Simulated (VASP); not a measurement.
# Au2O4F11 (a cell with a defect) in VASP: notebook, part 2 of 2

VASP 6.6.1.

## 4. Single point, PBE+D3(BJ)

Input file INCAR:

```
SYSTEM = Au2O4F11
  PREC = Accurate
  ENCUT = 520
  EDIFF = 1E-7
  ISMEAR = -1
  SIGMA = 0.05
  LREAL = Auto
  LASPH = .TRUE.
  NELM = 100
  ALGO = Fast
  ISIF = 2
  LWAVE = .FALSE.
  LCHARG = .TRUE.
  GGA = PE
  IVDW = 12
  LELF = .TRUE.
  LVHAR = .TRUE.
  NELECT = 122.0
  NBANDS = 76
```

Input file KPOINTS:

```
Automatic mesh
0
G
  2 2 2
  0 0 0
```

Input file POSCAR:

```
Au2O4F11
1.0
   -1.1192610000      3.9226340000      4.9994490000
    4.9753500000     -1.0372250000      4.9994490000
    3.9689130000      4.9598590000      0.0000000000
Au O F
2 4 11
Direct
   -0.0184727867      0.0011308756      0.0094226375
    0.5202029159      0.5069302741      0.4866539772
    0.2731676110      0.1344973136      0.2931469256
    0.2294261020      0.3076130798      0.2315004012
    0.7618957776      0.7624322033      0.7923562868
    0.6628300182      0.9226647033      0.7437048777
    0.4366312423      0.7765824538      0.5438352540
    0.0922352862      0.7173539306      0.9424365009
    0.5572551065      0.3903093151      0.7836373478
    0.0217226592      0.0656669711      0.6785477939
    0.6739243173      0.9807380265      0.1093957629
    0.8532932424      0.5469810678      0.3775682642
    0.9047811592      0.2789892923      0.0169862351
    0.5417424009      0.2549453941      0.4345040001
   -0.0271886057      0.9210871133      0.3291677305
    0.4609486867      0.6115895070      0.1868647749
    0.3075147074      0.0081200756      0.9604617185
```

Launch:

```console
cat potpaw_PBE.64/Au/POTCAR potpaw_PBE.64/O/POTCAR potpaw_PBE.64/F/POTCAR > POTCAR
mpirun -np 1 vasp_std > vasp.out
```

Wall time 7.8 min (1 thread of AMD EPYC 7R43 (Zen 3), shared host); peak memory 0.39 GiB.

Results (log left out):

- Free energy: -53.7962 eV
- Largest force: 6.033 eV/Å
- Band gap on the k mesh: none (metal or under the smearing width)
- Dispersion energy per atom: -0.072 eV

Forces on the atoms (eV/Å):
```
Au  -3.155  1.663  1.430
Au   0.033 -1.613  1.491
O   -1.685  1.419 -1.857
O    1.898 -1.765  1.921
O   -3.839  4.230 -1.943
O    3.517 -4.110  1.629
F   -0.082  0.170  0.075
F    1.404 -0.029 -0.023
F    0.529  1.259 -0.428
F    0.517 -0.429 -0.136
F    0.113 -0.720 -0.586
F   -0.169 -0.060 -0.549
F    0.875 -0.125  0.331
F   -0.699  0.446 -0.730
F    0.386  0.371 -0.188
F    0.186  0.080  0.205
F    0.171 -0.787 -0.642
```

Levels at points of the mesh, in eV from the Fermi level:
```
           k point  band 58  band 59  band 60  band 61  band 62  band 63
(0.00, 0.00, 0.00)    -0.40    -0.34    -0.21    -0.08     0.04     0.10
(0.50, 0.00, 0.00)    -0.41    -0.37    -0.26     0.03     0.09     0.11
(0.00, 0.50, 0.00)    -0.43    -0.36    -0.20    -0.10     0.04     0.08
(0.50, 0.50, 0.00)    -0.44    -0.32    -0.18     0.03     0.05     0.09
(0.00, 0.00, 0.50)    -0.40    -0.37    -0.16    -0.06     0.03     0.13
(0.50, 0.00, 0.50)    -0.42    -0.28    -0.19     0.02     0.05     0.08
(0.00, 0.50, 0.50)    -0.41    -0.32    -0.16     0.01     0.04     0.09
(0.50, 0.50, 0.50)    -0.41    -0.36    -0.16    -0.04     0.02     0.10
```

Caveat: the k mesh is coarse (spacing up to 0.55 Å⁻¹), so the values aren't converged; the cell carries a net charge on a neutralising background, which shifts energy and pressure; the cell is charged against a uniform background, so pressure and absolute levels hang on convention; the standard files for N, O and F lose accuracy on very short bonds.

## 5. Single point, PBE+D3(BJ)

INCAR: that of step 4 with these lines changed.

```diff
@@ -3,3 +3,3 @@
   ENCUT = 520
-  EDIFF = 1E-7
+  EDIFF = 1E-6
   ISMEAR = -1
@@ -17,3 +17,3 @@
   LVHAR = .TRUE.
+  NBANDS = 76
   NELECT = 122.0
-  NBANDS = 76
```

Input file KPOINTS:

```
regular mesh
0
G
  2 2 2
  0 0 0
```

Input file POSCAR:

```
Au2O4F11
1.0
   -1.1192610000      3.9226340000      4.9994490000
    4.9753500000     -1.0372250000      4.9994490000
    3.9689130000      4.9598590000      0.0000000000
Au O F
2 4 11
Direct
   -0.0115594134     -0.0058024999      0.0112956538
    0.5224217636      0.5089918982      0.4851488216
    0.2868663558      0.1459413396      0.3190216264
    0.2265811190      0.3103380495      0.2208319999
    0.7318049038      0.7475781242      0.7357475128
    0.6750479458      0.9238882569      0.7372011933
    0.4699419746      0.7810758875      0.5156479387
    0.0656397970      0.7262674712      0.9901535262
    0.5408744169      0.4146108776      0.8105860247
    0.0040936134      0.0997778332      0.6870022547
    0.6666673813      0.9700329831      0.1178965620
    0.8693009783      0.5406543988      0.3950779015
    0.8763621459      0.2874661080      0.0177462876
    0.5523571038      0.2511914472      0.3982869862
   -0.0499869082      0.9059012300      0.3440427942
    0.4455691686      0.6197082250      0.2000403829
    0.2932730443      0.0056198937      0.9232976743
```

Launch:

```console
cat potpaw_PBE.64/Au/POTCAR potpaw_PBE.64/O/POTCAR potpaw_PBE.64/F/POTCAR > POTCAR
mpirun -np 1 vasp_std > vasp.out
```

Wall time 12 min (1 thread of AMD EPYC 7R43 (Zen 3), shared host); peak memory 0.4 GiB.

The run converged. Its results:

| Property | Result |
| --- | --- |
| Free energy | -53.6833 eV |
| Largest force | 4.528 eV/Å |
| Band gap on the k mesh | none (metal or under the smearing width) |
| Dispersion energy per atom | -0.072 eV |

Forces on the atoms (eV/Å):
```
Au   3.951 -1.851 -1.209
Au  -0.737  0.631 -0.359
O   -0.455  1.333 -0.549
O    0.881 -1.883  0.599
O    1.556 -0.755  0.729
O   -1.550  0.837 -0.934
F    0.510  0.380 -0.239
F   -2.048  0.657 -0.823
F   -0.644 -0.860  0.029
F   -0.335 -0.225 -0.317
F   -0.491 -0.408  0.760
F   -0.441  0.117 -0.589
F   -0.703  0.817  0.009
F    1.226  0.980  0.402
F   -0.414 -0.146  0.732
F   -0.126 -0.391  0.199
F   -0.181  0.767  1.559
```

Levels at points of the mesh, in eV from the Fermi level:
```csv
k point,band 58,band 59,band 60,band 61,band 62,band 63,band 64,band 65
"(0.00, 0.00, 0.00)",-0.50,-0.27,-0.23,-0.08,0.05,0.10,0.19,0.33
"(0.50, 0.00, 0.00)",-0.47,-0.34,-0.27,0.01,0.09,0.10,0.16,0.29
"(0.00, 0.50, 0.00)",-0.41,-0.37,-0.28,-0.05,0.09,0.10,0.15,0.34
"(0.50, 0.50, 0.00)",-0.41,-0.33,-0.30,0.02,0.06,0.06,0.17,0.34
"(0.00, 0.00, 0.50)",-0.42,-0.28,-0.26,-0.07,0.06,0.16,0.18,0.28
"(0.50, 0.00, 0.50)",-0.47,-0.28,-0.23,-0.02,0.09,0.10,0.16,0.34
"(0.00, 0.50, 0.50)",-0.40,-0.38,-0.18,-0.03,0.05,0.08,0.20,0.30
"(0.50, 0.50, 0.50)",-0.39,-0.34,-0.26,-0.02,0.06,0.09,0.13,0.34
```

Caveat: the k mesh is coarse (spacing up to 0.55 Å⁻¹), so the values aren't converged; the cell carries a net charge on a neutralising background, which shifts energy and pressure; the cell is charged against a uniform background, so pressure and absolute levels hang on convention; the standard files for N, O and F lose accuracy on very short bonds. Spin-orbit coupling is left out, which matters for the levels of Au.

## 6. Single point, PBE+D3(BJ)

Input file INCAR:

```
SYSTEM = Au2O4F11
ALGO     = Fast           ! electronic algorithm
EDIFF    = 1E-6           ! SCF threshold, eV
ENCUT    = 520            ! plane-wave cutoff, eV
GGA      = PE             ! functional
ISIF     = 2              ! what is computed and relaxed
ISMEAR   = -1             ! smearing method
IVDW     = 12             ! dispersion correction
LASPH    = .True.         ! aspherical terms in the spheres
LCHARG   = .False.        ! write CHGCAR
LREAL    = Auto         
LWAVE    = .False.        ! write WAVECAR
NBANDS   = 76             ! bands
NELECT   = 122.0        
NELM     = 100            ! most SCF steps
PREC     = Accurate       ! precision mode
SIGMA    = 0.05           ! smearing width, eV
```

Input file KPOINTS:

```
k-points
0
Gamma
  2 2 2
  0 0 0
```

Input file POSCAR:

```
Au2O4F11
1.0
   -1.1192610000      3.9226340000      4.9994490000
    4.9753500000     -1.0372250000      4.9994490000
    3.9689130000      4.9598590000      0.0000000000
Au O F
2 4 11
Direct
   -0.0162719432     -0.0060105123      0.0157453315
    0.5274660046      0.5104283713      0.4815203383
    0.2871635798      0.1957296350      0.3364365900
    0.1954362977      0.3182203073      0.2086432280
    0.6793365473      0.7565616887      0.6890792782
    0.7015123273      0.8840223986      0.7324309070
    0.4860881658      0.7816115347      0.5261562996
    0.0708710576      0.6915529615      1.0229514186
    0.5237121994      0.4317730951      0.7961747640
   -0.0268544200      0.1144640745      0.6941054293
    0.6766514801      0.9775108086      0.0752324908
    0.8759740715      0.4882362645      0.4183758416
    0.8903334182      0.2690143420      0.0331009941
    0.5642249087      0.2537652338      0.4416181658
   -0.0311686007      0.9005244037      0.3339428475
    0.4396344055      0.6343839514      0.1990931653
    0.3091721057      0.0242246346      0.8893916910
```

Potentials or basis: VASP PAW PBE potentials, release 64 (Au, O, F).

Launch:

```console
cat potpaw_PBE.64/Au/POTCAR potpaw_PBE.64/O/POTCAR potpaw_PBE.64/F/POTCAR > POTCAR
mpirun -np 1 vasp_std > vasp.out
```

It took 8.6 min on 1 thread of AMD EPYC 7R43 (Zen 3), shared host; peak memory 0.4 GiB.

It converged, with:

```yaml
Free_energy: -53.6384 eV
Largest_force: 8.157 eV/Å
Band_gap_on_the_k_mesh: 0.06 eV, indirect (least direct gap 0.09 eV)
Dispersion_energy_per_atom: -0.072 eV
```

Forces in eV/Å, atoms in the order of the input:
```
Au  -3.208 -0.338  0.608
Au   1.460 -1.275  1.197
O   -0.506  1.663 -0.316
O    0.957 -1.690  0.013
O   -6.227  0.856 -5.198
O    6.034  0.441  5.277
F    0.539 -1.484 -0.152
F    0.793 -1.034  1.153
F    0.118  1.342 -0.523
F   -0.482  0.444 -0.249
F    0.499  0.050 -0.578
F   -0.670  0.059  0.246
F    1.062 -0.204  0.798
F   -1.182  0.144 -1.273
F    0.344  0.843  0.050
F   -0.376  0.211  0.020
F    0.846 -0.027 -1.073
```

Levels at points of the mesh, in eV from the valence-band top:
```tsv
k point	band 57	band 58	band 59	band 60	band 61	band 62	band 63	band 64	band 65	band 66
(0.00, 0.00, 0.00)	-0.60	-0.47	-0.35	-0.27	-0.10	0.06	0.16	0.44	0.53	1.79
(0.50, 0.00, 0.00)	-0.54	-0.50	-0.40	-0.27	-0.02	0.12	0.15	0.42	0.50	1.87
(0.00, 0.50, 0.00)	-0.50	-0.45	-0.36	-0.32	-0.09	0.08	0.15	0.41	0.48	1.81
(0.50, 0.50, 0.00)	-0.57	-0.49	-0.35	-0.27	0.00	0.09	0.16	0.38	0.47	1.88
(0.00, 0.00, 0.50)	-0.55	-0.48	-0.36	-0.27	-0.03	0.08	0.17	0.41	0.50	1.77
(0.50, 0.00, 0.50)	-0.56	-0.48	-0.29	-0.22	-0.10	0.08	0.16	0.47	0.53	1.90
(0.00, 0.50, 0.50)	-0.53	-0.46	-0.41	-0.33	-0.05	0.08	0.18	0.40	0.44	1.79
(0.50, 0.50, 0.50)	-0.52	-0.42	-0.37	-0.29	-0.06	0.08	0.11	0.41	0.50	1.91
```

Caveat: the k mesh is coarse (spacing up to 0.55 Å⁻¹), so the values aren't converged; the cell carries a net charge on a neutralising background, which shifts energy and pressure; the cell is charged against a uniform background, so pressure and absolute levels hang on convention; the standard files for N, O and F lose accuracy on very short bonds; spin-orbit coupling is left out, which moves the levels of the heavy elements. PBE gaps usually lie below the measured ones, often by a third to a half.

## 7. Single point, PBE+D3(BJ)

Input file INCAR:

```
SYSTEM = Au2O4F11
ALGO = Fast
EDIFF = 1E-7
ENCUT = 520
GGA = PE
ISIF = 2
ISMEAR = -1
IVDW = 12
LASPH = .True.
LCHARG = .False.
LREAL = Auto
LWAVE = .False.
NBANDS = 76
NELECT = 122.0
NELM = 100
PREC = Accurate
SIGMA = 0.05
```

KPOINTS is that of step 6.

Input file POSCAR:

```
Au2O4F11
1.0
   -1.1192610000      3.9226340000      4.9994490000
    4.9753500000     -1.0372250000      4.9994490000
    3.9689130000      4.9598590000      0.0000000000
Au O F
2 4 11
Direct
   -0.0161709567     -0.0081717259      0.0119069567
    0.5279655023      0.5198699692      0.4784423708
    0.2812712088      0.2477870934      0.3302890185
    0.1363600054      0.3355519993      0.2454409549
    0.6976059525      0.7034884481      0.7053069407
    0.6940569123      0.8678152060      0.7172357894
    0.4506528532      0.8124863447      0.5130357425
    0.0789529060      0.7222553872      0.9993909082
    0.5223990338      0.4132440740      0.8086009850
   -0.0371654733      0.0872109883      0.7036175760
    0.6646638177      0.9848179552      0.0607769119
    0.9149104768      0.4104555785      0.4121439428
    0.9116939527      0.2751568382      0.0542269155
    0.5655628472      0.2200437266      0.4940944492
    0.0137612255      0.8960190323      0.3310967287
    0.4580573831      0.6290824197      0.1888377367
    0.2744776668      0.0406570610      0.9095006717
```

Potentials or basis: VASP PAW PBE potentials, release 64 (Au, O, F).

Launch:

```console
cat potpaw_PBE.64/Au/POTCAR potpaw_PBE.64/O/POTCAR potpaw_PBE.64/F/POTCAR > POTCAR
mpirun -np 1 vasp_std > vasp.out
```

OUTCAR:

```text
SYSTEM = Au2O4F11
   EDIFF = 1E-7
   ENCUT = 520
   GGA = PE
   ISIF = 2
   ISMEAR = -1
   IVDW = 12
   LASPH = .True.
   LREAL = Auto
   NELECT = 122.0
   NELM = 100
   PREC = Accurate
 IVDW          = 12

 ion  position               nearest neighbor table
   1  0.984  0.992  0.012-   8 1.83  17 1.86  10 1.89  15 1.98  11 1.98  13 2.00
   2  0.528  0.520  0.478-  16 1.91   9 1.98   7 2.04  14 2.04  12 2.27
[... 844 lines left out ...]
  -------------------------------------------------------------------------------------
  Total      -3.43049    -5.00312    -4.28945    -1.33760     4.39749    -6.47301
  in kB     -22.02549   -32.12253   -27.54041    -8.58806    28.23408   -41.55999
  external pressure =      -27.23 kB  Pullay stress =        0.00 kB

 VOLUME and BASIS-vectors are now :
 -----------------------------------------------------------------------------
  energy-cutoff  :      520.00
  volume of cell :      249.54
      direct lattice vectors                 reciprocal lattice vectors
    -1.119261000  3.922634000  4.999449000    -0.099368770  0.079515567  0.115386704
     4.975350000 -1.037225000  4.999449000     0.099368770 -0.079515567  0.084635338
     3.968913000  4.959859000  0.000000000     0.099368770  0.122103067 -0.073557317

 POSITION                                       TOTAL-FORCE (eV/Angst)
 -----------------------------------------------------------------------------------
      3.88079      2.88951      9.87720         4.389298     -0.651188      0.282466
      3.89450      3.90480      5.23860         1.624650      0.314659     -2.540175
      2.22890      2.48450      2.64500        -1.177772      2.885645      0.220970
      2.49100      1.40420      2.35930        -2.033738     -2.515196      1.385279
      5.51860      5.50500      7.00470         2.045498     -0.457388      1.519188
      6.38750      5.37980      7.80850        -1.258090      0.728866     -1.040929
[... 9 lines left out ...]
      3.36670      2.08090      5.43510        -0.479573      0.101198      0.117884
      3.50480      5.54550      1.57550        -0.919718      1.024251      1.461230
 -----------------------------------------------------------------------------------
    total drift:                               -0.005728      0.002217     -0.001157

  FREE ENERGIE OF THE ION-ELECTRON SYSTEM (eV)
  ---------------------------------------------------
  free  energy   TOTEN  =       -53.4794345941 eV

  energy  without entropy=      -53.3986370156  energy(sigma->0) =      -53.43903580
```

stdout:

```text
POSCAR found type information on POSCAR AuO F
 POSCAR found :  3 types and      17 ions
 scaLAPACK will be used
 LDA part: xc-table for (Slater+PW92), standard interpolation
 POSCAR, INCAR and KPOINTS ok, starting setup
 FFT: planning ... GRIDC
 FFT: planning ... GRID_SOFT
 FFT: planning ... GRID
 WAVECAR not read
 entering main loop
 the old and the new charge density differ
 old charge density:   123.00000 new  122.00000
    0.482E+01
```

Run time: 8.4 min. Hardware: 1 thread of AMD EPYC 7R43 (Zen 3), shared host; peak memory 0.39 GiB.

What came out:

```yaml
Free_energy: -53.4794 eV
Largest_force: 4.446 eV/Å
Band_gap_on_the_k_mesh: 0.16 eV, indirect (least direct gap 0.19 eV)
Dispersion_energy_per_atom: -0.071 eV
```

Forces in eV/Å, atoms in the order of the input:
```
Au   4.389 -0.651  0.282
Au   1.625  0.315 -2.540
O   -1.178  2.886  0.221
O   -2.034 -2.515  1.385
O    2.045 -0.457  1.519
O   -1.258  0.729 -1.041
F   -1.396  0.552 -0.811
F   -2.366  0.357 -1.292
F   -0.237 -0.824  0.780
F   -0.581 -0.392  0.167
F   -0.037  0.950  0.158
F    2.299 -0.020 -0.698
F   -0.623 -0.401 -0.816
F    0.928 -0.891  1.189
F   -0.176 -0.762 -0.083
F   -0.480  0.101  0.118
F   -0.920  1.024  1.461
```

Levels at points of the mesh, in eV from the valence-band top:
```
           k point  band 58  band 59  band 60  band 61  band 62  band 63  band 64  band 65
(0.00, 0.00, 0.00)    -0.37    -0.24    -0.16    -0.05     0.16     0.25     0.43     2.03
(0.50, 0.00, 0.00)    -0.34    -0.21    -0.18    -0.10     0.20     0.25     0.40     2.03
(0.00, 0.50, 0.00)    -0.25    -0.20    -0.17    -0.07     0.17     0.22     0.39     2.11
(0.50, 0.50, 0.00)    -0.31    -0.26    -0.11    -0.07     0.18     0.26     0.35     2.12
(0.00, 0.00, 0.50)    -0.24    -0.22    -0.16    -0.08     0.17     0.29     0.39     2.07
(0.50, 0.00, 0.50)    -0.37    -0.27    -0.12     0.00     0.19     0.27     0.40     2.06
(0.00, 0.50, 0.50)    -0.24    -0.21    -0.13    -0.05     0.16     0.26     0.38     2.15
(0.50, 0.50, 0.50)    -0.25    -0.20    -0.15    -0.09     0.22     0.24     0.32     2.15
```

Caveat: the k mesh is coarse (spacing up to 0.55 Å⁻¹), so the values aren't converged; the cell carries a net charge on a neutralising background, which shifts energy and pressure; the cell is charged against a uniform background, so pressure and absolute levels hang on convention; the standard files for N, O and F lose accuracy on very short bonds; spin-orbit coupling is left out, which moves the levels of the heavy elements.
